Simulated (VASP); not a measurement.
**A VASP study of Gallium (PBE + D3(BJ)): structure first, properties next**

What structure does Gallium take at this level, and what are its properties? The steps: full relaxation (PBE + D3(BJ)), second relaxation, density, ELF and potential (PBE + D3(BJ)), bands along the symmetry lines (PBE + D3(BJ)), density of states (PBE + D3(BJ)), core-level energies (PBE + D3(BJ)), independent-particle dielectric function (PBE + D3(BJ)) and total and projected DOS (PBE + D3(BJ)), changed input. Left out of this account: 1 further run (density of states: its dispersion library returned no energy). The start is a cell from a database of measured crystal structures.

Calculated with VASP 6.6.1; PBE with D3(BJ); plane waves and PAW (Ga_d).

Report form: the programs' logs are mostly left out.

### Step 1. The structure

Before any relaxation, the start is as follows. It takes space group Cmce (No. 64, orthorhombic). Conventional cell: a = 4.523 Å, b = 7.661 Å, c = 4.524 Å, α = 90.00°, β = 90.00°, γ = 90.00°. Ga has 5 Ga at 2.48 to 2.73 Å nearest.

Coordinates:

```
Ga
1.0
     2.26150   -3.83050    0.00000
     2.26150    3.83050    0.00000
     0.00000    0.00000    4.52400
Ga
4
Direct
  0.34510 0.65490 0.41900
  0.15490 0.84510 0.91900
  0.65490 0.34510 0.58100
  0.84510 0.15490 0.08100
```

### Step 2. Full relaxation (PBE + D3(BJ))

Properties are meant for the cell that this level of theory prefers, so cell and atoms are relaxed first (ISIF = 3) until forces and stress are small; EDIFFG sets the threshold. PBE, the usual starting point, adds the gradient of the density. A dispersion term adds the long-range attraction that semilocal functionals lack. D3 with Becke-Johnson damping keeps a finite attraction at short range.

Contents of INCAR:

```
SYSTEM = Ga
PREC = Accurate
ENCUT = 400
EDIFF = 1E-06
NELM = 100
ISMEAR = -1
SIGMA = 0.05
LREAL = .FALSE.
ALGO = Normal
GGA = PE
IVDW = 12
NBANDS = 32
LORBIT = 11
LWAVE = .FALSE.
LCHARG = .FALSE.
KPAR = 2
IBRION = 2
NSW = 60
ISIF = 3
EDIFFG = -0.01
```

Contents of POSCAR:

```
Ga
1.0
    2.2615000000     -3.8305000000      0.0000000000
    2.2615000000      3.8305000000      0.0000000000
    0.0000000000      0.0000000000      4.5240000000
Ga
4
Direct
    0.3451000000      0.6549000000      0.4190000000
    0.1549000000      0.8451000000      0.9190000000
    0.6549000000      0.3451000000      0.5810000000
    0.8451000000      0.1549000000      0.0810000000
```

Contents of KPOINTS:

```
Automatic mesh
0
Gamma
5 5 4
0 0 0
```

The projector-augmented-wave data sets are Ga_d (PBE family, release 64).

Run with:

```console
mpirun -np 2 vasp_std
```

It took 3.4 min on 2 MPI ranks of AMD EPYC 7R43, shared host; peak memory 0.34 GiB; 6.1 min of CPU time.

The k-mesh is coarse for a metal. Dispersion corrections of this kind ignore metallic screening and tend to overbind metals. The run keeps the 8 symmetry operations of its start, so it cannot find a distortion of lower symmetry.

The steps of the relaxation:

```csv
step,energy less that of the first step (eV),largest force (eV/Å),pressure (GPa),volume (Å³)
1,0.0000,0.1794,-0.95,78.38
2,-0.0079,0.0361,0.09,77.07
3,-0.0079,0.0385,0.00,77.09
4,-0.0087,0.0406,0.05,77.06
5,-0.0096,0.0486,0.12,77.03
6,-0.0098,0.0585,0.25,76.95
7,-0.0100,0.0568,0.13,76.99
8,-0.0106,0.0368,0.08,77.09
9,-0.0108,0.0343,0.02,77.18
10,-0.0108,0.0377,0.01,77.21
11,-0.0111,0.0323,-0.14,77.25
12,-0.0112,0.0295,-0.12,77.28
13,-0.0114,0.0231,-0.25,77.34
14,-0.0115,0.0115,-0.15,77.45
15,-0.0118,0.0040,-0.01,77.19
```

```csv
"conventional cell, symmetrised",before,after,change
a (Å),4.523,4.539,+0.4 %
b (Å),7.661,7.559,-1.3 %
c (Å),4.524,4.499,-0.6 %
volume (Å³/atom),19.59,19.30,-1.5 %
```

The atoms that moved most (Å, as changes of fractional coordinates times the final cell):

| atom | dx | dy | dz | length |
| --- | --- | --- | --- | --- |
| Ga2 | 0.000 | -0.017 | -0.027 | 0.032 |
| Ga3 | 0.000 | -0.017 | 0.027 | 0.032 |
| Ga4 | 0.000 | 0.017 | 0.027 | 0.032 |
| Ga1 | 0.000 | 0.017 | -0.027 | 0.032 |

Final coordinates:

```cif
data_structure
_symmetry_space_group_name_H-M 'P 1'
_symmetry_Int_Tables_number 1
_cell_length_a 4.4086
_cell_length_b 4.4086
_cell_length_c 4.4991
_cell_angle_alpha 90.000
_cell_angle_beta 90.000
_cell_angle_gamma 118.029
_cell_volume 77.19
loop_
_atom_site_label
_atom_site_type_symbol
_atom_site_fract_x
_atom_site_fract_y
_atom_site_fract_z
_atom_site_occupancy
Ga1 Ga 0.34287 0.65713 0.41309 1
Ga2 Ga 0.15713 0.84287 0.91309 1
Ga3 Ga 0.65713 0.34287 0.58691 1
Ga4 Ga 0.84287 0.15713 0.08691 1
```

This step gave:

- electrons: 52
- bands: 32
- irreducible k-points: 27
- symmetry operations: 8
- free energy (TOTEN): -12.89 eV
- energy at zero smearing: -12.88 eV
- Fermi energy: 5.121 eV
- pressure: -0.007996 GPa
- metallic: yes
- SCF cycles over all ionic steps: 91

It ends with a largest force of 0.004 eV/Å and a pressure of -0.01 GPa. The volume lies -1.5 % from that of the database's start, which holds the thermal and zero-point expansion of its experiment.

### Step 3. Second relaxation

A relaxation keeps the plane waves of the cell it began with, so it is repeated from the new cell, on a basis made for it.

INCAR is that of step 2.

Contents of POSCAR:

```
Ga
1.0
    2.2696236201     -3.7794712162      0.0000000000
    2.2696236201      3.7794712162      0.0000000000
    0.0000000000      0.0000000000      4.4991018950
Ga
4
Direct
    0.3428689750      0.6571310250      0.4130854363
    0.1571310250      0.8428689750      0.9130854363
    0.6571310250      0.3428689750      0.5869145637
    0.8428689750      0.1571310250      0.0869145637
```

KPOINTS is that of step 2.

Run with:

```console
mpirun -np 2 vasp_std
```

It took 24 s on 2 MPI ranks; peak memory 0.31 GiB.

Little changed from the start: no atom moved by 0.005 Å and no cell edge by 0.1 %.

Numbers from this step:

```
free energy (TOTEN)             : -12.88 eV
pressure                        : 0.03801 GPa
SCF cycles over all ionic steps : 12
```

It ends with a largest force of 0.004 eV/Å and a pressure of 0.04 GPa. The volume moved by under 0.01 %: the run met its threshold at the first step.

### Step 4. Density, ELF and potential (PBE + D3(BJ))

The relaxed cell gets a fresh self-consistent run, on a basis set for its own volume, to fix the density and to check the remaining stress.

INCAR: that of step 3 with these lines changed.

```diff
@@ -14,7 +14,5 @@
 LWAVE = .FALSE.
-LCHARG = .FALSE.
-KPAR = 2
-IBRION = 2
-NSW = 60
-ISIF = 3
-EDIFFG = -0.01
+LCHARG = .TRUE.
+ISIF = 2
+LELF = .TRUE.
+LVHAR = .TRUE.
```

POSCAR is that of step 3.

KPOINTS is that of step 3.

Run with:

```console
mpirun -np 2 vasp_std
```

Wall time 25 s (2 MPI ranks); peak memory 0.25 GiB; 46 s of CPU time.

This step gave:

| Item | Value |
| --- | --- |
| SCF cycles | 12 |

Valence electrons inside each PAW sphere by angular momentum. Sphere charges, by row:

```csv
atom,s (e),p (e),d (e),tot (e)
Ga1,0.957,0.721,9.958,11.64
Ga2,0.957,0.721,9.958,11.64
Ga3,0.957,0.721,9.958,11.64
Ga4,0.957,0.721,9.958,11.64
```

ELF in the bc plane of the conventional cell at fractional x = 0.000, with atoms of Ga within 0.2 Å of it. It is the smooth field of the valence electrons, not physical close to the nuclei.

Ten even steps from '0' (0.04) to '9' (0.58), each cell a mean:
```
975345764100034411137
975567765420024421136
654566555443235553345
212454212567656776544
001343011589655677642
002454112698522456420
014675435797311244200
245677655796310244200
545556654565433555323
752125531124456776567
851113431002467765569
962014542000246542258
```
Columns run along b (7.6 Å), rows up along c (4.5 Å), edges of the conventional cell, whose origin can differ from the input's. Atoms in or near the plane, at fractional coordinates: Ga at (0.66, 0.41), Ga at (0.84, 0.91), Ga at (0.34, 0.59), Ga at (0.16, 0.09).

Valence density in the bc plane of the conventional cell at fractional x = 0.000, with atoms of Ga within 0.2 Å of it. It is the smooth field of the valence electrons, not physical close to the nuclei.

Ten even steps from '0' (0 e/Å³) to '9' (14 e/Å³), each cell a mean:
```
001110000000000039830
000000000000000037720
000000000000000002200
000000342000000000000
000001695100000000000
000001574000133100000
000000111000388300000
000000000000277200000
000000000000022000000
002430000000000000000
016961000000000000000
014751000000000013310
```
Columns run along b (7.6 Å), rows up along c (4.5 Å), edges of the conventional cell, whose origin can differ from the input's. Atoms in or near the plane, at fractional coordinates: Ga at (0.66, 0.41), Ga at (0.84, 0.91), Ga at (0.34, 0.59), Ga at (0.16, 0.09).

Electrostatic potential energy in the bc plane of the conventional cell at fractional x = 0.000, with atoms of Ga within 0.2 Å of it. With pseudopotentials it is smooth inside the atoms' cores, unlike the true potential.

Ten even steps from '0' (-49 eV) to '9' (3 eV), each cell a mean:
```
874347999999999620026
998788899999999620037
999998656899999853358
999985212699999887789
999984001489766789999
999984101587422479999
999997434786200269999
999988878997300269999
986568999998533589999
862125899999877889999
840004899999999876689
851014899999999742248
```
Columns run along b (7.6 Å; values clipped at the 3rd and 97th percentile), rows up along c (4.5 Å), edges of the conventional cell, whose origin can differ from the input's. Atoms in or near the plane, at fractional coordinates: Ga at (0.66, 0.41), Ga at (0.84, 0.91), Ga at (0.34, 0.59), Ga at (0.16, 0.09).

In this run the pressure is 0.04 GPa, small enough to go on.

### Step 5. Bands along the symmetry lines (PBE + D3(BJ))

The mesh alone shows little of the dispersion and can miss band extrema, so KPOINTS_OPT adds a path through the symmetry points after the self-consistent cycle.

Contents of INCAR:

```
SYSTEM = Ga
PREC = Accurate
ENCUT = 400
EDIFF = 1E-06
NELM = 100
ISMEAR = -1
SIGMA = 0.05
LREAL = .FALSE.
ALGO = Normal
GGA = PE
IVDW = 12
NBANDS = 40
LORBIT = 11
LWAVE = .FALSE.
LCHARG = .FALSE.
KPAR = 2
```

POSCAR is that of step 4.

KPOINTS is that of step 4.

Contents of KPOINTS_OPT:

```
Line mode
16
Line-mode
Reciprocal
  0.00000000   0.00000000   0.00000000 GAMMA
  0.34015413   0.34015413   0.00000000 X

  0.34015413   0.34015413   0.00000000 X
  0.00000000   0.50000000   0.00000000 S

  0.00000000   0.50000000   0.00000000 S
  0.00000000   0.50000000   0.50000000 R

  0.00000000   0.50000000   0.50000000 R
  0.34015413   0.34015413   0.50000000 A

  0.34015413   0.34015413   0.50000000 A
  0.00000000   0.00000000   0.50000000 Z

  0.00000000   0.00000000   0.50000000 Z
  0.00000000   0.00000000   0.00000000 GAMMA

  0.00000000   0.00000000   0.00000000 GAMMA
 -0.50000000   0.50000000   0.00000000 Y

 -0.50000000   0.50000000   0.00000000 Y
 -0.34015413   0.65984587   0.00000000 X1

 -0.34015413   0.65984587   0.00000000 X1
 -0.34015413   0.65984587   0.50000000 A1

 -0.34015413   0.65984587   0.50000000 A1
 -0.50000000   0.50000000   0.50000000 T

 -0.50000000   0.50000000   0.50000000 T
 -0.50000000   0.50000000   0.00000000 Y

  0.00000000   0.00000000   0.50000000 Z
 -0.50000000   0.50000000   0.50000000 T
```

Run with:

```console
mpirun -np 2 vasp_std
```

Wall time 2.6 min (2 MPI ranks); peak memory 0.38 GiB.

Spin-orbit coupling is off here; it would split degenerate levels.

Numbers from this step:

```
bands    : 40
pressure : 0.01365 GPa
```

The electronic bands at the labelled points (eV, zero at the Fermi level; # counts the bands kept):

| point | #3 | #4 | #5 | #6 | #7 | #8 | #9 | #10 |
| --- | --- | --- | --- | --- | --- | --- | --- | --- |
| Γ | -3.70 | -1.84 | -1.80 | -0.54 | 0.87 | 1.09 | 1.18 | 5.11 |
| 0.47 of the way | -4.58 | -2.93 | -1.61 | -0.07 | 1.13 | 2.43 | 2.94 | 3.42 |
| X | -6.49 | -1.07 | -1.04 | -0.13 | -0.01 | 1.10 | 2.12 | 2.66 |
| 0.53 of the way | -5.18 | -1.58 | -1.24 | -1.21 | 0.75 | 1.11 | 2.70 | 3.41 |
| S | -3.35 | -3.35 | -1.37 | -1.37 | 0.83 | 0.83 | 4.28 | 4.28 |
| 0.53 of the way | -4.71 | -4.71 | -1.89 | -1.89 | 1.92 | 1.92 | 4.07 | 4.07 |
| R | -6.29 | -6.29 | -1.44 | -1.44 | 0.66 | 0.66 | 7.17 | 7.17 |
| 0.47 of the way | -6.23 | -6.23 | -2.62 | -2.62 | 2.33 | 2.33 | 5.93 | 5.93 |
| A | -6.02 | -6.02 | -3.60 | -3.60 | 3.90 | 3.90 | 5.29 | 5.29 |
| 0.53 of the way | -4.05 | -4.05 | -1.54 | -1.54 | 2.58 | 2.58 | 3.62 | 3.62 |
| Z | -0.19 | -0.19 | -0.05 | -0.05 | 0.16 | 0.16 | 2.21 | 2.21 |
| 0.53 of the way | -1.47 | -1.39 | -1.16 | -0.29 | 0.85 | 1.08 | 1.70 | 3.63 |
| Γ | -3.70 | -1.84 | -1.80 | -0.54 | 0.87 | 1.09 | 1.18 | 5.11 |
| 0.47 of the way | -4.14 | -2.70 | -2.32 | -2.05 | 1.83 | 2.70 | 3.66 | 4.06 |
| Y | -4.22 | -3.38 | -1.63 | -1.48 | 1.15 | 1.35 | 3.31 | 3.87 |
| 0.47 of the way | -5.78 | -1.75 | -1.49 | -1.36 | 1.42 | 1.52 | 1.79 | 2.54 |
| X1 | -6.49 | -1.07 | -1.04 | -0.13 | -0.01 | 1.10 | 2.12 | 2.66 |
| 0.53 of the way | -6.23 | -4.24 | -2.95 | -2.01 | 2.74 | 3.19 | 4.00 | 4.29 |
| A1 | -6.02 | -6.02 | -3.60 | -3.60 | 3.90 | 3.90 | 5.29 | 5.29 |
| 0.53 of the way | -5.32 | -5.32 | -2.97 | -2.97 | 1.06 | 1.06 | 6.74 | 6.74 |
| T | -5.29 | -5.29 | -1.34 | -1.34 | -1.07 | -1.07 | 6.91 | 6.91 |
| 0.47 of the way | -4.88 | -4.36 | -2.78 | -1.22 | 0.57 | 0.86 | 3.16 | 4.85 |
| Y | -4.22 | -3.38 | -1.63 | -1.48 | 1.15 | 1.35 | 3.31 | 3.87 |
| jump to Z | -0.19 | -0.19 | -0.05 | -0.05 | 0.16 | 0.16 | 2.21 | 2.21 |
| 0.47 of the way | -2.92 | -2.92 | -0.75 | -0.75 | -0.27 | -0.27 | 3.81 | 3.81 |
| T | -5.29 | -5.29 | -1.34 | -1.34 | -1.07 | -1.07 | 6.91 | 6.91 |

There is no gap at this level.

### Step 6. Density of states (PBE + D3(BJ))

A density of states needs more k-points than a total energy; ISMEAR = -5 takes tetrahedra, and LORBIT projects the states on the PAW spheres. The mesh is finer than in the run before.

INCAR: that of step 5 with these lines changed.

```diff
@@ -5,3 +5,3 @@
 NELM = 100
-ISMEAR = -1
+ISMEAR = -5
 SIGMA = 0.05
@@ -16 +16,2 @@
 KPAR = 2
+NEDOS = 2001
```

POSCAR is that of step 5.

Contents of KPOINTS:

```
Automatic mesh
0
Gamma
7 7 6
0 0 0
```

Run with:

```console
mpirun -np 2 vasp_std
```

Run time: 68 s. Hardware: 2 MPI ranks; peak memory 0.4 GiB; 2.1 min of CPU time.

On this mesh force components of up to 0.13 eV/Å appear, so the relaxed positions are not converged with the sampling. With tetrahedra the forces and stress of a metal are not exact derivatives of the energy.

Numbers from this step:

| Item | Value |
| --- | --- |
| SCF cycles | 13 |
| irreducible k-points | 64 |
| free energy (TOTEN) | -12.77 eV |
| Fermi energy | 5.068 eV |
| pressure | 0.03782 GPa |
| DOS at the Fermi level | 0.3974 states/eV/cell |

The density of states has structure finer than the step of the table below, so its rows give means over 0.5 eV, whole bins alone (the curve runs from -12.0 to 4.58 eV). Peaks (eV: height): total -1.50: 2.62, 1.37: 2.60, 2.98: 2.27, 4.03: 2.08; Ga p -1.50: 1.11, 1.37: 0.782, 2.98: 0.798, 4.03: 0.790; Ga s -8.69: 0.461, -7.05: 0.591, -5.12: 0.596, 1.37: 0.564; Ga d -1.50: 0.0864, 1.37: 0.186, 2.98: 0.192, 4.03: 0.198.

States under -12.0 eV and over 4.6 eV are left out. Table of density of states by energy, zero at the Fermi level; means over each step; values in states/eV/cell:

| energy (eV) | total | Ga p | Ga s | Ga d |
| --- | --- | --- | --- | --- |
| -11.5 | 0 | 0 | 0 | 0 |
| -11.0 | 0.0754 | 7.4e-4 | 0.0407 | 5.1e-5 |
| -10.5 | 0.366 | 0.00791 | 0.194 | 0.00156 |
| -10.0 | 0.545 | 0.0201 | 0.282 | 0.00411 |
| -9.5 | 0.736 | 0.0375 | 0.375 | 0.00842 |
| -9.0 | 0.896 | 0.0576 | 0.449 | 0.0128 |
| -8.5 | 0.838 | 0.0637 | 0.413 | 0.0141 |
| -8.0 | 0.828 | 0.0729 | 0.403 | 0.0162 |
| -7.5 | 1.06 | 0.102 | 0.515 | 0.0236 |
| -7.0 | 1.16 | 0.121 | 0.554 | 0.0272 |
| -6.5 | 0.763 | 0.0876 | 0.358 | 0.0177 |
| -6.0 | 0.901 | 0.126 | 0.402 | 0.0218 |
| -5.5 | 1.25 | 0.198 | 0.535 | 0.0316 |
| -5.0 | 1.37 | 0.235 | 0.571 | 0.0362 |
| -4.5 | 1.13 | 0.207 | 0.466 | 0.0330 |
| -4.0 | 0.944 | 0.195 | 0.364 | 0.0293 |
| -3.5 | 1.03 | 0.245 | 0.352 | 0.0327 |
| -3.0 | 1.33 | 0.385 | 0.349 | 0.0399 |
| -2.5 | 1.33 | 0.446 | 0.254 | 0.0394 |
| -2.0 | 1.62 | 0.614 | 0.215 | 0.0505 |
| -1.5 | 2.26 | 0.954 | 0.192 | 0.0743 |
| -1.0 | 1.70 | 0.759 | 0.114 | 0.0612 |
| -0.5 | 1.42 | 0.630 | 0.121 | 0.0601 |
| 0.0 | 0.618 | 0.272 | 0.0516 | 0.0306 |
| 0.5 | 0.825 | 0.302 | 0.130 | 0.0523 |
| 1.0 | 1.63 | 0.547 | 0.325 | 0.109 |
| 1.5 | 2.29 | 0.710 | 0.467 | 0.166 |
| 2.0 | 1.62 | 0.529 | 0.289 | 0.124 |
| 2.5 | 1.55 | 0.525 | 0.253 | 0.123 |
| 3.0 | 1.99 | 0.696 | 0.307 | 0.166 |
| 3.5 | 1.65 | 0.601 | 0.240 | 0.143 |
| 4.0 | 1.92 | 0.729 | 0.215 | 0.182 |

Force by atom:

| atom | x (eV/Å) | y (eV/Å) | z (eV/Å) | size |
| --- | --- | --- | --- | --- |
| Ga1 | 0.000 | -0.134 | 0.030 | 0.138 |
| Ga2 | 0.000 | 0.134 | 0.030 | 0.138 |
| Ga3 | 0.000 | 0.134 | -0.030 | 0.138 |
| Ga4 | 0.000 | -0.134 | -0.030 | 0.138 |

The finer mesh and the other smearing move the Fermi level by -0.05 eV from the 5×5×4 run, one measure of the sampling error in the zero of the bands above. Of the states within 0.3 eV of the Fermi level, the largest shares in the PAW spheres are Ga p 44 % and Ga s 9 %. The rest lies in smaller channels or between the spheres.

### Step 7. Core-level energies (PBE + D3(BJ))

ICORELEVEL = 1 prints the core eigenvalues in the potential of the ground state.

Contents of INCAR:

```
SYSTEM = Ga
PREC = Accurate
ENCUT = 400
EDIFF = 1E-06
NELM = 100
ISMEAR = -1
SIGMA = 0.05
LREAL = .FALSE.
ALGO = Normal
GGA = PE
IVDW = 12
NBANDS = 32
LORBIT = 11
LWAVE = .FALSE.
LCHARG = .FALSE.
KPAR = 2
ICORELEVEL = 1
```

POSCAR is that of step 6.

Contents of KPOINTS:

```
Automatic mesh
0
Gamma
5 5 4
0 0 0
```

Run with:

```console
mpirun -np 2 vasp_std
```

The job ended after 23 s (2 MPI ranks; peak memory 0.31 GiB).

These are scalar-relativistic Kohn-Sham levels of the ground state, with no core hole, so they are not binding energies.

This step gave:

```
SCF cycles           : 12
bands                : 32
irreducible k-points : 27
free energy (TOTEN)  : -12.88 eV
Fermi energy         : 5.121 eV
pressure             : 0.03801 GPa
```

Kohn-Sham core levels. Core levels, by row:

```csv
atom,shell,level below the Fermi level (eV)
Ga1,1s,10224
Ga1,2s,1258
Ga1,2p,1094
Ga1,3s,143.8
Ga1,3p,94.53
Ga2,1s,10224
Ga2,2s,1258
Ga2,2p,1094
Ga2,3s,143.8
Ga2,3p,94.53
Ga3,1s,10224
Ga3,2s,1258
Ga3,2p,1094
Ga3,3s,143.8
Ga3,3p,94.53
Ga4,1s,10224
Ga4,2s,1258
Ga4,2p,1094
Ga4,3s,143.8
Ga4,3p,94.53
```

Atoms of one element give levels within 0.1 eV of each other.

(Continued in part 2 of 2.)

[Lines on the potential files, build, host, timing and source positions are cut from VASP's logs without a mark.]

[Logs are printed without paths, hosts, clocks, repeated set-up lines and the standing remarks that a program may print on its own settings, such as how far it seeks lower states.]

[Hosts, paths, dates, database ids (printed as entryN), source tags and the programs' standing remarks are cut or masked in the printed files.]

[A measured line is paired with the nearest computed mode of its activity, which favours agreement.]

[In band tables of VASP the shares of atoms and orbitals are scaled to a sum of 1 inside the atoms' spheres.]
